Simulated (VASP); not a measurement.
# CdCu3 (Pm-3m) in VASP: further runs

Runs on CdCu3. Level: PBEsol. Tasks: single point.

Program: VASP 6.6.1. These are calculated values, not measurements. Logs are shortened: lines on timing, memory, paths and dates and some standing lists are left out, and cuts for length are marked.

## (1) The cell of the first run

It takes space group Pm-3m (No. 221, cubic). Conventional cell: a = 3.925 Å, b = 3.925 Å, c = 3.925 Å, α = 90.00°, β = 90.00°, γ = 90.00°. Within 3.7 Å of Cd (site symmetry m-3m) lie 12 Cu at 2.78 Å. Within 3.7 Å of Cu (site symmetry 4/mmm) lie 4 Cd at 2.78 Å and 8 Cu at 2.78 Å.

## (2) Single point, PBEsol

File INCAR:

```
PREC     = Accurate       # precision mode
ENCUT    = 520            # plane-wave cutoff, eV
EDIFF    = 1E-7           # SCF threshold, eV
ISMEAR   = -1             # smearing method
SIGMA    = 0.1            # smearing width, eV
LREAL    = F              # projectors in reciprocal space
LASPH    = T              # aspherical terms in the spheres
NELM     = 60             # most SCF steps
ALGO     = Normal         # electronic algorithm
ISIF     = 2              # what is computed and relaxed
LWAVE    = F              # write WAVECAR
LCHARG   = F              # write CHGCAR
GGA      = PS             # functional
NBANDS   = 30             # bands
```

File KPOINTS:

```
regular mesh
0
Gamma
  6 6 6
```

File POSCAR:

```
CdCu3
1.0
    3.9251140135      0.0000000000      0.0000000000
    0.0000000000      3.9251140135      0.0000000000
    0.0000000000      0.0000000000      3.9251140135
Cd Cu
1 3
Direct
    0.0000000000      0.0000000000      0.0000000000
    0.0000000000      0.5000000000      0.5000000000
    0.5000000000      0.0000000000      0.5000000000
    0.5000000000      0.5000000000      0.0000000000
```

Potentials or basis: VASP PAW PBE potentials, release 64 (Cd, Cu).

Run with:

```sh
cat potpaw_PBE.64/Cd/POTCAR potpaw_PBE.64/Cu/POTCAR > POTCAR
mpirun -np 1 vasp_std > vasp.out
```

OUTCAR:

```text
PREC = Accurate
   ENCUT = 520
   EDIFF = 1E-7
   ISMEAR = -1
   LREAL = F
   LASPH = T
   NELM = 60
   ISIF = 2
   GGA = PS

 ion  position               nearest neighbor table
   1  0.000  0.000  0.000-   2 2.78   3 2.78   4 2.78   2 2.78   3 2.78   2 2.78   4 2.78   2 2.78
                             3 2.78   4 2.78   3 2.78   4 2.78
   2  0.000  0.500  0.500-   1 2.78   3 2.78   4 2.78   1 2.78   4 2.78   1 2.78   3 2.78   1 2.78
                             3 2.78   4 2.78   4 2.78   3 2.78
   3  0.500  0.000  0.500-   1 2.78   2 2.78   4 2.78   1 2.78   4 2.78   2 2.78   4 2.78   4 2.78
                             1 2.78   2 2.78   1 2.78   2 2.78
   4  0.500  0.500  0.000-   1 2.78   2 2.78   3 2.78   2 2.78   3 2.78   1 2.78   3 2.78   3 2.78
                             1 2.78   2 2.78   2 2.78   1 2.78

  LATTYP: Found a simple cubic cell.
 ALAT       =     3.9251140135

  Lattice vectors:

 A1 = (   3.9251140135,   0.0000000000,   0.0000000000)
 A2 = (   0.0000000000,   3.9251140135,   0.0000000000)
 A3 = (   0.0000000000,   0.0000000000,   3.9251140135)

Analysis of symmetry for initial positions (statically):
=====================================================================
 Subroutine PRICEL returns:
 Original cell was already a primitive cell.

 Routine SETGRP: Setting up the symmetry group for a
 simple cubic supercell.

 Subroutine GETGRP returns: Found 48 space group operations
 (whereof 48 operations were pure point group operations)
 out of a pool of 48 trial point group operations.

The static configuration has the point symmetry O_h .

Analysis of symmetry for dynamics (positions and initial velocities):
=====================================================================
 Subroutine PRICEL returns:
 Original cell was already a primitive cell.

 Routine SETGRP: Setting up the symmetry group for a
 simple cubic supercell.

 Subroutine GETGRP returns: Found 48 space group operations
 (whereof 48 operations were pure point group operations)
 out of a pool of 48 trial point group operations.

The dynamic configuration has the point symmetry O_h .

 Subroutine INISYM returns: Found 48 space group operations
 (whereof 48 operations are pure point group operations),
 and found     1 'primitive' translations

----------------------------------------------------------------------------------------

                                     Primitive cell

  volume of cell :      60.4723
[... 87 lines left out ...]
   NELM   =     60;   NELMIN=  2; NELMDL= -5     # of ELM steps
   EDIFF  = 0.1E-06   stopping-criterion for ELM
   LREAL  =      F    real-space projection
   EDIFFG = 0.1E-05   stopping-criterion for IOM
   NSW    =      0    number of steps for IOM
   IBRION =     -1    ionic relax: 0-MD 1-quasi-New 2-CG
   NFREE  =      0    steps in history (QN), initial steepest desc. (CG)
   ISIF   =      2    stress and relaxation
   ISYM   =      2    0-nonsym 1-usesym 2-fastsym
   POTIM  = 0.5000    time-step for ionic-motion
   TEBEG  =    0.0;   TEEND  =   0.0 temperature during run
   PSTRESS=    0.0 pullay stress
   NELECT =      45.0000    total number of electrons
   NUPDOWN=      -1.0000    fix difference up-down
   EMIN   =  10.00;   EMAX   =-10.00  energy-range for DOS
   EFERMI =   0.00;   METHOD = LEGACY
   ISMEAR =    -1;   SIGMA  =   0.10  broadening in eV -4-tet -1-fermi 0-gaus
   EFERMI_NEDOS =   21; number of points for ismear=-14 and -15
   IALGO  =     38    algorithm
   IMIX   =      4    mixing-type and parameters
     AMIX     =   0.40;   BMIX     =  1.00
     AMIX_MAG =   1.60;   BMIX_MAG =  1.00
  volume/ion in A,a.u.               =      15.12       102.02
  Fermi-wavevector in a.u.,A,eV,Ry     =   1.483520  2.803446 29.944130  2.200831
  Thomas-Fermi vector in A             =   2.597171
   LORBIT       =      0    0 simple, 1 ext, 2 COOP (PROOUT), +10 PAW based schemes
   GGA     = PS    functional components
   LHFCALC =     F    Hartree Fock is set to
   AEXX    =    0.0000 exact exchange contribution
   IVDW    =     0    specifies the selected vdW correction
   LEPSILON=     F    determine dielectric tensor
   LRPA    =     F    only Hartree local field effects (RPA)
 non-spin polarized calculation
  energy-cutoff  :      520.00
  volume of cell :       60.47
 maximum number of plane-waves:      1654
 NGX is ok and might be reduce to    30
   NGX = 15   NGY = 15   NGZ = 15

 number of electron      45.0000079 magnetization

 Free energy of the ion-electron system (eV)
  ---------------------------------------------------
  ext. energy  EPLUGINS =         0.00000000
  ---------------------------------------------------
  free energy    TOTEN  =       -13.57010643 eV

  energy without entropy =      -13.51780669  energy(sigma->0) =      -13.54395656

 E-fermi :   5.0296     XC(G=0): -11.9850

 val. band max:        4.9359940695   @ k =   0.5000   0.3333   0.3333
 cond. band min:       5.1232032440   @ k =   0.5000   0.3333   0.0000
 fundamental gap:      0.1872091746
 Fermi energy:         5.0296375860

 k-point     1 :       0.0000    0.0000    0.0000
  band No.  band energies     occupation
      1      -3.8756      2.00000
      2      -3.8756      2.00000
      3      -3.7900      2.00000
      4      -3.6249      2.00000
      5      -3.6249      2.00000
      6      -3.6249      2.00000
[... 649 lines left out ...]
     29      22.2298      0.00000
     30      22.2304      0.00000

------------------------ aborting loop because EDIFF is reached ----------------------------------------

  FORCE on cell =-STRESS in cart. coord.  units (eV):
  Direction    XX          YY          ZZ          XY          YZ          ZX
  --------------------------------------------------------------------------------------
  -------------------------------------------------------------------------------------
  Total       -4.4211137     -4.4211137     -4.4211137     -0.0000000      0.0000000      0.0000000
  in kB     -117.1346653   -117.1346653   -117.1346653     -0.0000000      0.0000000      0.0000000
  external PRESSURE =    -117.1346653 kB  Pullay stress =       0.0000000 kB

 VOLUME and BASIS-vectors are now :
 -----------------------------------------------------------------------------
  energy-cutoff  :      520.00
  volume of cell :       60.47
      direct lattice vectors                 reciprocal lattice vectors
     3.925114013  0.000000000  0.000000000     0.254769670  0.000000000  0.000000000
     0.000000000  3.925114013  0.000000000     0.000000000  0.254769670  0.000000000
     0.000000000  0.000000000  3.925114013     0.000000000  0.000000000  0.254769670

 POSITION                                       TOTAL-FORCE (eV/Angst)
 -----------------------------------------------------------------------------------
      0.00000      0.00000      0.00000         0.000000      0.000000      0.000000
      0.00000      1.96256      1.96256         0.000000      0.000000      0.000000
      1.96256      0.00000      1.96256         0.000000      0.000000      0.000000
      1.96256      1.96256      0.00000         0.000000      0.000000      0.000000
 -----------------------------------------------------------------------------------
    total drift:                                0.000000      0.000000     -0.000000

  FREE ENERGIE OF THE ION-ELECTRON SYSTEM (eV)
  ---------------------------------------------------
  free  energy   TOTEN  =       -13.5701064340 eV

  energy  without entropy=      -13.5178066913  energy(sigma->0) =      -13.54395656
```

Wall time 22 s (1 thread of Intel Xeon 6975P-C (Granite Rapids), shared host); peak memory 0.18 GiB.

What came out:

```yaml
Free_energy: -13.5701 eV
Pressure: -11.7 GPa
Band_gap_on_the_k_mesh: zero (an odd number of electrons rules out a gap without spin polarisation)
```

Levels at points of the mesh, in eV from the Fermi level:
| k point | band 19 | band 20 | band 21 | band 22 | band 23 | band 24 | band 25 | band 26 |
| --- | --- | --- | --- | --- | --- | --- | --- | --- |
| (0.00, 0.00, 0.00) | -1.76 | -1.76 | -1.76 | 0.72 | 0.72 | 0.72 | 4.90 | 4.90 |
| (0.50, 0.00, 0.00) | -2.38 | -2.33 | -2.06 | -1.75 | 4.46 | 4.46 | 4.78 | 4.78 |
| (0.50, 0.50, 0.00) | -2.34 | -2.25 | -1.61 | -1.43 | -0.97 | -0.97 | 7.55 | 7.67 |
| (0.50, 0.50, 0.50) | -1.87 | -1.87 | -1.48 | -1.48 | -1.48 | -0.87 | 1.72 | 2.01 |

Caveat: the cell stands under tension; the PAW data sets were made with another functional, which shifts forces and pressure a little.

## (3) Single point, PBEsol

This run uses another cell than the first one, of 15.68 Å³/atom.

File INCAR:

```
  ALGO = Normal
  EDIFF = 1E-6
  ENCUT = 520
  GGA = PS
  ISIF = 2
  ISMEAR = -1
  LASPH = True
  LCHARG = True
  LELF = True
  LREAL = False
  LVHAR = True
  LWAVE = False
  NBANDS = 30
  NELM = 100
  PREC = Accurate
  SIGMA = 0.1
```

File KPOINTS:

```
k-points
0
Gamma
  6 6 6
```

File POSCAR:

```
CdCu3
1.0
    3.9729859756      0.0000000000      0.0000000000
    0.0000000000      3.9729859756      0.0000000000
    0.0000000000      0.0000000000      3.9729859756
Cd Cu
1 3
Direct
    0.0000000000      0.0000000000      0.0000000000
    0.0000000000      0.5000000000      0.5000000000
    0.5000000000      0.0000000000      0.5000000000
    0.5000000000      0.5000000000      0.0000000000
```

Potentials or basis: VASP PAW PBE potentials, release 64 (Cd, Cu).

Run with:

```sh
cat potpaw_PBE.64/Cd/POTCAR potpaw_PBE.64/Cu/POTCAR > POTCAR
mpirun -np 1 vasp_std > vasp.out
```

Run time: 21 s. Hardware: 1 thread of Intel Xeon 6975P-C (Granite Rapids), shared host; peak memory 0.18 GiB.

It converged, with:

```
Free energy            : -13.3915 eV
Pressure               : -13.8 GPa
Band gap on the k mesh : zero (an odd number of electrons rules out a gap without spin polarisation)
```

Levels at points of the mesh, in eV from the Fermi level:
| k point | band 20 | band 21 | band 22 | band 23 | band 24 | band 25 |
| --- | --- | --- | --- | --- | --- | --- |
| (0.00, 0.00, 0.00) | -1.72 | -1.72 | 0.76 | 0.76 | 0.76 | 4.69 |
| (0.50, 0.00, 0.00) | -2.27 | -2.01 | -1.72 | 4.36 | 4.36 | 4.69 |
| (0.50, 0.50, 0.00) | -2.19 | -1.59 | -1.41 | -0.97 | -0.97 | 7.35 |
| (0.50, 0.50, 0.50) | -1.83 | -1.37 | -1.37 | -1.37 | -0.76 | 1.57 |

Caveat: the cell stands under tension; the PAW data sets were made with another functional, which shifts forces and pressure a little.
